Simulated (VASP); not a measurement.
# Rh4C in VASP: single point with PBEsol

Aim: the single point of Rh4C with PBEsol.

Program: VASP 6.6.1. These are calculated values, not measurements. Logs are shortened: lines on timing, memory, paths and dates and some standing lists are left out, and cuts for length are marked.

## (1) The cell of the first run

The cell holds a slab with vacuum, 5 atoms: a = 2.673 Å, b = 2.673 Å, c = 24.670 Å, α = 90.00°, β = 90.00°, γ = 90.00°.

## (2) Single point, PBEsol

The input, INCAR:

```
SYSTEM = Rh4C
PREC     = Accurate       ! precision mode
ENCUT    = 520            ! plane-wave cutoff, eV
EDIFF    = 1E-7           ! SCF threshold, eV
ISMEAR   = 0              ! smearing method
SIGMA    = 0.1            ! smearing width, eV
LREAL    = .FALSE.        ! projectors in reciprocal space
LASPH    = .TRUE.         ! aspherical terms in the spheres
NELM     = 60             ! most SCF steps
ALGO     = Normal         ! electronic algorithm
ISIF     = 2              ! what is computed and relaxed
LWAVE    = .FALSE.        ! write WAVECAR
LCHARG   = .FALSE.        ! write CHGCAR
LDIPOL   = .TRUE.       
IDIPOL   = 3            
DIPOL    = 0.5 0.5 0.495
GGA      = PS             ! functional
NBANDS   = 40             ! bands
```

The input, KPOINTS:

```
Automatic mesh
0
G
  11 11 1
  0 0 0
```

The input, POSCAR:

```
Rh4C
1.0
    2.6728587948      0.0000000000      0.0000000000
    0.0000000000      2.6728587948      0.0000000000
    0.0000000000      0.0000000000     24.6699897369
Rh C
4 1
Direct
    0.5000000000      0.5000000000      0.3445481774
    0.0000000000      0.0000000000      0.4211593394
    0.5000000000      0.5000000000      0.4960200230
    0.0000000000      0.0000000000      0.5812272650
    0.0000000000      0.5000000000      0.6318828609
```

Potentials or basis: VASP PAW PBE potentials, release 64 (Rh_pv, C).

The run is started by

```
$ cat potpaw_PBE.64/Rh_pv/POTCAR potpaw_PBE.64/C/POTCAR > POTCAR
$ mpirun -np 1 vasp_std > vasp.out
```

OUTCAR:

```text
SYSTEM = Rh4C
   PREC = Accurate
   ENCUT = 520
   EDIFF = 1E-7
   ISMEAR = 0
   LREAL = .FALSE.
   LASPH = .TRUE.
   NELM = 60
   ISIF = 2
   GGA = PS

 ion  position               nearest neighbor table
   1  0.500  0.500  0.345-   2 2.67   2 2.67   2 2.67   2 2.67
   2  0.000  0.000  0.421-   3 2.64   3 2.64   3 2.64   3 2.64   1 2.67   1 2.67   1 2.67   1 2.67

   3  0.500  0.500  0.496-   2 2.64   2 2.64   2 2.64   2 2.64   4 2.83   4 2.83   4 2.83   4 2.83

   4  0.000  0.000  0.581-   5 1.83   5 1.83   3 2.83   3 2.83   3 2.83   3 2.83
   5  0.000  0.500  0.632-   4 1.83   4 1.83

  LATTYP: Found a simple tetragonal cell.
 ALAT       =     2.6728587948
 C/A-ratio  =     9.2298140796

  Lattice vectors:

 A1 = (   2.6728587948,   0.0000000000,   0.0000000000)
 A2 = (   0.0000000000,   2.6728587948,   0.0000000000)
 A3 = (   0.0000000000,   0.0000000000,  24.6699897369)

Analysis of symmetry for initial positions (statically):
=====================================================================
 Subroutine PRICEL returns:
 Original cell was already a primitive cell.

 Routine SETGRP: Setting up the symmetry group for a
 simple tetragonal supercell.

 Subroutine GETGRP returns: Found  4 space group operations
 (whereof  4 operations were pure point group operations)
 out of a pool of 16 trial point group operations.

The static configuration has the point symmetry C_2v.

Analysis of symmetry for dynamics (positions and initial velocities):
=====================================================================
 Subroutine PRICEL returns:
 Original cell was already a primitive cell.

 Routine SETGRP: Setting up the symmetry group for a
 simple tetragonal supercell.

 Subroutine GETGRP returns: Found  4 space group operations
 (whereof  4 operations were pure point group operations)
 out of a pool of 16 trial point group operations.

The dynamic configuration has the point symmetry C_2v.

 Subroutine INISYM returns: Found  4 space group operations
 (whereof  4 operations are pure point group operations),
 and found     1 'primitive' translations

----------------------------------------------------------------------------------------

                                     Primitive cell

  volume of cell :     176.2467

  direct lattice vectors                    reciprocal lattice vectors
     2.672858795  0.000000000  0.000000000     0.374131249  0.000000000  0.000000000
[... 101 lines left out ...]
   TEBEG  =    0.0;   TEEND  =   0.0 temperature during run
   PSTRESS=    0.0 pullay stress
   NELECT =      64.0000    total number of electrons
   NUPDOWN=      -1.0000    fix difference up-down
   EMIN   =  10.00;   EMAX   =-10.00  energy-range for DOS
   EFERMI =   0.00;   METHOD = LEGACY
   ISMEAR =     0;   SIGMA  =   0.10  broadening in eV -4-tet -1-fermi 0-gaus
   EFERMI_NEDOS =   21; number of points for ismear=-14 and -15
   IALGO  =     38    algorithm
   IMIX   =      4    mixing-type and parameters
     AMIX     =   0.40;   BMIX     =  1.00
     AMIX_MAG =   1.60;   BMIX_MAG =  1.00
  volume/ion in A,a.u.               =      35.25       237.87
  Fermi-wavevector in a.u.,A,eV,Ry     =   1.167960  2.207124 18.560110  1.364130
  Thomas-Fermi vector in A             =   2.304453
   LORBIT       =      0    0 simple, 1 ext, 2 COOP (PROOUT), +10 PAW based schemes
   GGA     = PS    functional components
   LHFCALC =     F    Hartree Fock is set to
   AEXX    =    0.0000 exact exchange contribution
   IVDW    =     0    specifies the selected vdW correction
   LEPSILON=     F    determine dielectric tensor
   LRPA    =     F    only Hartree local field effects (RPA)
 non-spin polarized calculation
 Gauss-broadening in eV      SIGMA  =   0.10
  energy-cutoff  :      520.00
  volume of cell :      176.25
 maximum number of plane-waves:      4777
   NGX =  9   NGY =  9   NGZ = 91

 dipolmoment           0.000000      0.000000     -0.427598 electrons x Angstroem

 number of electron      63.9999988 magnetization

 dipolmoment           0.000000      0.000000      0.041398 electrons x Angstroem

 Free energy of the ion-electron system (eV)
  ---------------------------------------------------
  ext. energy  EPLUGINS =         0.00000000
  ---------------------------------------------------
  free energy    TOTEN  =       -37.51108443 eV

  energy without entropy =      -37.48203180  energy(sigma->0) =      -37.49655812

 E-fermi :   0.3090     XC(G=0):  -5.6621

 val. band max:        0.3086068696   @ k =  -0.1818   0.2727   0.0000
 cond. band min:       0.3289403194   @ k =  -0.1818   0.4545   0.0000
 fundamental gap:      0.0203334498
 Fermi energy:         0.3090334924

 k-point     1 :       0.0000    0.0000    0.0000
  band No.  band energies     occupation
      1     -46.9763      2.00000
      2     -46.8294      2.00000
      3     -46.6282      2.00000
      4     -46.3329      2.00000
      5     -46.3216      2.00000
      6     -46.2791      2.00000
[... 1021 lines left out ...]
     39       6.0156      0.00000
     40       7.3859      0.00000

 [... further k-points ...]

------------------------ aborting loop because EDIFF is reached ----------------------------------------

 vacuum level on the upper side and lower side of the slab       (xc-potential included)         0.415        -0.600

  FORCE on cell =-STRESS in cart. coord.  units (eV):
  Direction    XX          YY          ZZ          XY          YZ          ZX
  --------------------------------------------------------------------------------------
  -------------------------------------------------------------------------------------
  Total       -0.6224958      2.2376210     -1.2356363      0.0000000      0.0000000      0.0000000
  in kB       -5.6588220     20.3411787    -11.2325983      0.0000000      0.0000000      0.0000000
  external PRESSURE =       1.1499195 kB  Pullay stress =       0.0000000 kB

 VOLUME and BASIS-vectors are now :
 -----------------------------------------------------------------------------
  energy-cutoff  :      520.00
  volume of cell :      176.25
      direct lattice vectors                 reciprocal lattice vectors
     2.672858795  0.000000000  0.000000000     0.374131249  0.000000000  0.000000000
     0.000000000  2.672858795  0.000000000     0.000000000  0.374131249  0.000000000
     0.000000000  0.000000000 24.669989737     0.000000000  0.000000000  0.040535080

 POSITION                                       TOTAL-FORCE (eV/Angst)
 -----------------------------------------------------------------------------------
      1.33643      1.33643      8.50000         0.000000      0.000000      0.579839
      0.00000      0.00000     10.39000         0.000000      0.000000     -0.526607
      1.33643      1.33643     12.23681         0.000000      0.000000     -0.015457
      0.00000      0.00000     14.33887         0.000000      0.000000     -0.099699
      0.00000      1.33643     15.58854         0.000000      0.000000      0.061924
 -----------------------------------------------------------------------------------
    total drift:                               -0.000000      0.000000      0.000020

  FREE ENERGIE OF THE ION-ELECTRON SYSTEM (eV)
  ---------------------------------------------------
  free  energy   TOTEN  =       -37.5110844344 eV

  energy  without entropy=      -37.4820318030  energy(sigma->0) =      -37.49655812

 vacuum level on the upper side and lower side of the slab         6.380         5.339
```

Wall time 4.8 min (1 thread of Intel Xeon 6975P-C (Granite Rapids), shared host); peak memory 0.38 GiB.

What came out:

```
Free energy            : -37.5111 eV
Largest force          : 0.580 eV/Å
Band gap on the k mesh : zero (band 32 reaches 1.27 eV, above the bottom of band 33 at -0.24 eV)
```

Forces in eV/Å, atoms in the order of the input:
```
Rh   0.000  0.000  0.580
Rh   0.000  0.000 -0.527
Rh   0.000  0.000 -0.015
Rh   0.000  0.000 -0.100
C    0.000  0.000  0.062
```

Caveat: the PAW data sets were made with another functional, which shifts forces and pressure a little.
